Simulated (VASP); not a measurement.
# LiTaF6 (R-3): formation energy of a point defect, part 2 of 7

Aim: the formation energy and local structure of a point defect in LiTaF6 (R-3). The start is a computed cell from the Materials Project.

VASP 6.6.1, plane waves and PAW; the level of theory is named at each step.

So far. Step 2 (The host at zero pressure): The run ended after 24 ionic steps, 0.017 eV below its first step, once forces and stress met EDIFFG = -0.02. The relaxed cell has a = 5.279, c = 13.702 Å (conventional setting).

## (3) Relax the host again, on a new basis

Level of this step: PBEsol; plane waves and PAW (Li, Ta, F) (VASP).

The volume changed by more than 5 %, so the plane waves of the start no longer fit; a second relaxation removes that error.

File INCAR:

```
SYSTEM = LiTaF6
PREC = Accurate
ENCUT = 520
EDIFF = 1E-06
NELM = 120
ISMEAR = 0
SIGMA = 0.05
LREAL = .FALSE.
ALGO = Normal
GGA = PS
NBANDS = 32
LASPH = .TRUE.
LORBIT = 11
LWAVE = .FALSE.
LCHARG = .FALSE.
KPAR = 4
IBRION = 2
NSW = 30
ISIF = 3
EDIFFG = -0.02
POTIM = 0.4
```

File POSCAR:

```
LiTaF6
1.0
    2.6393672811      1.5238394234      4.5672905127
   -2.6393672760      1.5238394323      4.5672905127
   -0.0000000051     -3.0476787526      4.5672905124
Li Ta F
1 1 6
Direct
    0.5000000000      0.5000000000      0.5000000000
    0.0000000000      0.0000000000      0.0000000000
    0.6683859876      0.2446058329      0.8452339765
    0.2446058329      0.8452339765      0.6683859876
    0.8452339765      0.6683859876      0.2446058329
    0.3316140124      0.7553941671      0.1547660235
    0.7553941671      0.1547660235      0.3316140124
    0.1547660235      0.3316140124      0.7553941671
```

File KPOINTS:

```
Automatic mesh
0
Gamma
5 5 5
0 0 0
```

PAW data sets: Li, Ta and F (PBE family, release 64).

Started as:

```sh
> mpirun -np 4 vasp_std
```

The log of the run:

```text
[banner, memory and clock lines left out]
running    4 mpi-ranks, on    1 nodes
 distrk:  each k-point on    1 cores,    4 groups
 distr:  one band on    1 cores,    1 groups

 POSCAR found type information on POSCAR LiTaF
 POSCAR found :  3 types and       8 ions
 [... a notice as in an earlier step ...]

 LDA part: xc-table for (Slater+PW92), standard interpolation
 POSCAR, INCAR and KPOINTS ok, starting setup
 FFT: planning ... GRIDC
 FFT: planning ... GRID_SOFT
 FFT: planning ... GRID
 WAVECAR not read
 entering main loop
       N       E                     dE             d eps       ncg     rms          rms(c)
DAV:   1     0.318765913839E+03    0.31877E+03   -0.26278E+04  1472   0.139E+03
DAV:   2    -0.410176133788E+02   -0.35978E+03   -0.34982E+03  1992   0.336E+02
DAV:   3    -0.593113935926E+02   -0.18294E+02   -0.18225E+02  1832   0.770E+01
DAV:   4    -0.594695470135E+02   -0.15815E+00   -0.15812E+00  1760   0.821E+00
DAV:   5    -0.594711839624E+02   -0.16369E-02   -0.16369E-02  1840   0.812E-01    0.387E+01
DAV:   6    -0.523682992574E+02    0.71029E+01   -0.22497E+01  1720   0.283E+01    0.157E+01
DAV:   7    -0.521506806192E+02    0.21762E+00   -0.14002E+00  1808   0.691E+00    0.931E+00
DAV:   8    -0.520952215940E+02    0.55459E-01   -0.17749E-01  1744   0.330E+00    0.174E+00
DAV:   9    -0.520800599723E+02    0.15162E-01   -0.37620E-02  1728   0.144E+00    0.897E-01
DAV:  10    -0.520807023032E+02   -0.64233E-03   -0.42679E-03  1760   0.391E-01    0.677E-02
DAV:  11    -0.520810599334E+02   -0.35763E-03   -0.32380E-04  1736   0.125E-01    0.318E-02
DAV:  12    -0.520811181206E+02   -0.58187E-04   -0.12402E-04  1800   0.770E-02    0.388E-02
DAV:  13    -0.520811144645E+02    0.36561E-05   -0.16125E-05  1760   0.300E-02    0.589E-03
DAV:  14    -0.520811154555E+02   -0.99101E-06   -0.26209E-06  1552   0.107E-02
   1 F= -.52081115E+02 E0= -.52081115E+02  d E =-.520811E+02
 curvature:   0.00 expect dE= 0.000E+00 dE for cont linesearch  0.000E+00
 trial: gam= 0.00000 g(F)=  0.188E-04 g(S)=  0.749E-03 ort = 0.000E+00 (trialstep = 0.100E+01)
 search vector abs. value=  0.767E-03
 bond charge predicted
       N       E                     dE             d eps       ncg     rms          rms(c)
DAV:   1    -0.520859859332E+02   -0.48715E-02   -0.97548E-02  1600   0.226E+00    0.599E-01
DAV:   2    -0.520817416685E+02    0.42443E-02   -0.19131E-02  1704   0.919E-01    0.327E-01
DAV:   3    -0.520814093024E+02    0.33237E-03   -0.62041E-04  1704   0.199E-01    0.124E-01
DAV:   4    -0.520813398513E+02    0.69451E-04   -0.10037E-04  1784   0.640E-02    0.231E-02
DAV:   5    -0.520813343245E+02    0.55268E-05   -0.12767E-05  1736   0.237E-02    0.486E-03
DAV:   6    -0.520813336559E+02    0.66863E-06   -0.22025E-06  1256   0.990E-03
   2 F= -.52081334E+02 E0= -.52081334E+02  d E =-.218200E-03
[...]
3 F= -.52081376E+02 E0= -.52081376E+02  d E =-.260555E-03
[...]
4 F= -.52081753E+02 E0= -.52081753E+02  d E =-.377232E-03
 trial-energy change:   -0.000377  1 .order   -0.000381   -0.000455   -0.000307
 step:   2.8927(harm=  2.8927)  dis= 0.00376  next Energy=   -52.082076 (dE=-0.700E-03)
 bond charge predicted
       N       E                     dE             d eps       ncg     rms          rms(c)
DAV:   1    -0.520879527809E+02   -0.61994E-02   -0.53456E-01  1472   0.521E+00    0.647E-01
DAV:   2    -0.520829187904E+02    0.50340E-02   -0.23180E-02  1560   0.102E+00    0.188E-01
DAV:   3    -0.520822743773E+02    0.64441E-03   -0.74998E-04  1688   0.221E-01    0.108E-01
DAV:   4    -0.520821276297E+02    0.14675E-03   -0.31151E-04  1832   0.119E-01    0.516E-02
DAV:   5    -0.520821163896E+02    0.11240E-04   -0.26171E-05  1728   0.383E-02    0.981E-03
DAV:   6    -0.520821161633E+02    0.22635E-06   -0.18190E-06  1272   0.994E-03
   5 F= -.52082116E+02 E0= -.52082116E+02  d E =-.740153E-03
 curvature:  -2.21 expect dE=-0.195E-03 dE for cont linesearch -0.397E-05
 trial: gam= 0.23297 g(F)=  0.792E-04 g(S)=  0.901E-05 ort = 0.365E-04 (trialstep = 0.133E+01)
 search vector abs. value=  0.145E-03
 reached required accuracy - stopping structural energy minimisation
```

Wall time 2.4 min (4 MPI ranks of AMD EPYC 7R43, shared host); peak memory 1.1 GiB.

OUTCAR, selected parts (step 3):

```text
  LATTYP: Found a trigonal (rhomboedric) cell.
 ALAT       =     5.4907639596
 COS(alpha) =     0.5378700629

The static configuration has the point symmetry S_6 .

 Found     23 irreducible k-points:

   dimension x,y,z NGX =    42 NGY =   42 NGZ =   42
   dimension x,y,z NGXF=    84 NGYF=   84 NGZF=   84

   ENCUT  =  520.0 eV  38.22 Ry    6.18 a.u.  10.21 10.21 10.21*2*pi/ulx,y,z

   NELECT =      48.0000    total number of electrons

 E-fermi :  -3.4765

 k-point     1 :       0.0000    0.0000    0.0000
  band No.  band energies     occupation
    ...
     20      -4.1581      2.00000
     21      -4.1581      2.00000
     22      -3.9899      2.00000
     23      -3.7936      2.00000
     24      -3.7936      2.00000
     25       2.5590      0.00000
     26       2.5728      0.00000
     27       2.5728      0.00000
     28       4.7133      0.00000
     29       7.5713      0.00000
    ...

 k-point     2 :       0.2000    0.0000    0.0000
  band No.  band energies     occupation
    ...
     20      -4.2004      2.00000
     21      -4.1911      2.00000
     22      -3.9544      2.00000
     23      -3.8371      2.00000
     24      -3.8167      2.00000
     25       2.5604      0.00000
     26       2.5691      0.00000
     27       2.5959      0.00000
     28       5.1788      0.00000
     29       7.3838      0.00000
    ...

  Total        0.0302734      0.0302734     -0.0058150      0.0000007     -0.0000000     -0.0000000
  in kB        0.4370353      0.4370353     -0.0839471      0.0000095     -0.0000000     -0.0000000
  external PRESSURE =       0.2633745 kB  Pullay stress =       0.0000000 kB

  energy-cutoff  :      520.00
  volume of cell :      110.98
      direct lattice vectors                 reciprocal lattice vectors
     2.649347821  1.529601633  4.564437573     0.188725696  0.108960828  0.073028347
    -2.649347766  1.529601728  4.564437573    -0.188725692  0.108960835  0.073028347
    -0.000000055 -3.059203258  4.564437573    -0.000000004 -0.217921662  0.073028349

 POSITION                                       TOTAL-FORCE (eV/Angst)
 -----------------------------------------------------------------------------------
      0.00000      0.00000      6.84666         0.000000     -0.000000     -0.000000
      0.00000      0.00000      0.00000         0.000000     -0.000000     -0.000000
      1.12642     -1.19016      8.02651         0.004790      0.009453     -0.015156
     -1.59391     -0.38043      8.02651         0.005792     -0.008875     -0.015156
      0.46749      1.57059      8.02651        -0.010582     -0.000578     -0.015156
     -1.12642      1.19016      5.66680        -0.004790     -0.009453      0.015156
      1.59391      0.38043      5.66680        -0.005792      0.008875      0.015156
     -0.46749     -1.57059      5.66680         0.010582      0.000578      0.015156
 -----------------------------------------------------------------------------------
    total drift:                                0.000000     -0.000000      0.000000

  FREE ENERGIE OF THE ION-ELECTRON SYSTEM (eV)
  ---------------------------------------------------
  free  energy   TOTEN  =       -52.0821161633 eV

  energy  without entropy=      -52.0821161633  energy(sigma->0) =      -52.08211616

 total charge
# of ion       s       p       d       tot
------------------------------------------
    1        0.068   0.144   0.000   0.212
    2        0.654   1.287   3.414   5.355
    3        1.739   4.355   0.000   6.094
    4        1.739   4.355   0.000   6.094
    5        1.739   4.355   0.000   6.094
    6        1.739   4.355   0.000   6.094
    7        1.739   4.355   0.000   6.094
    8        1.739   4.355   0.000   6.094
--------------------------------------------------
tot         11.155  27.564   3.414  42.133

[... 3 parts as in an earlier step ...]

[... 7 further parts left out ...]
```

The steps of the relaxation:

```tsv
step	energy less that of the first step (eV)	largest force (eV/Å)	pressure (GPa)	volume (Å³)
1	0.0000	0.0090	0.30	110.22
2	-0.0002	0.0598	-0.14	110.55
3	-0.0003	0.0402	0.00	110.45
4	-0.0006	0.0263	0.00	110.62
5	-0.0010	0.0185	0.03	110.98
```

```tsv
conventional cell, symmetrised	before	after	change
a (Å)	5.279	5.299	+0.4 %
b (Å)	5.279	5.299	+0.4 %
c (Å)	13.702	13.693	-0.1 %
volume (Å³/atom)	13.78	13.87	+0.7 %
```

Final coordinates:

```
Li Ta F
1.0
     2.64935    1.52960    4.56444
    -2.64935    1.52960    4.56444
     0.00000   -3.05920    4.56444
Li Ta F
1 1 6
Direct
  0.50000 0.50000 0.50000
  0.00000 0.00000 0.00000
  0.66907 0.24390 0.84552
  0.24390 0.84552 0.66907
  0.84552 0.66907 0.24390
  0.33093 0.75610 0.15448
  0.75610 0.15448 0.33093
  0.15448 0.33093 0.75610
```

This step gave:

```yaml
electronic_cycles: 37
free_energy_toten: -52.0821 eV
fermi_energy: -3.477 eV
least_direct_gap_on_the_k_mesh: 6.353 eV
```

The run ended after 5 ionic steps, 0.001 eV below its first step, once forces and stress met EDIFFG = -0.02.

[end of part 2 of 7]

[Lines on the potential files, build, host, timing and source positions are cut from VASP's logs without a mark.]

[Logs are printed without paths, hosts, clocks, repeated set-up lines and the standing remarks that a program may print on its own settings, such as how far it seeks lower states.]

[Hosts, paths, dates, database ids (printed as entryN), source tags and the programs' standing remarks are cut or masked in the printed files.]

[In band tables of VASP the shares of atoms and orbitals are scaled to a sum of 1 inside the atoms' spheres.]

[Runs that stopped without an error message from VASP are left out.]
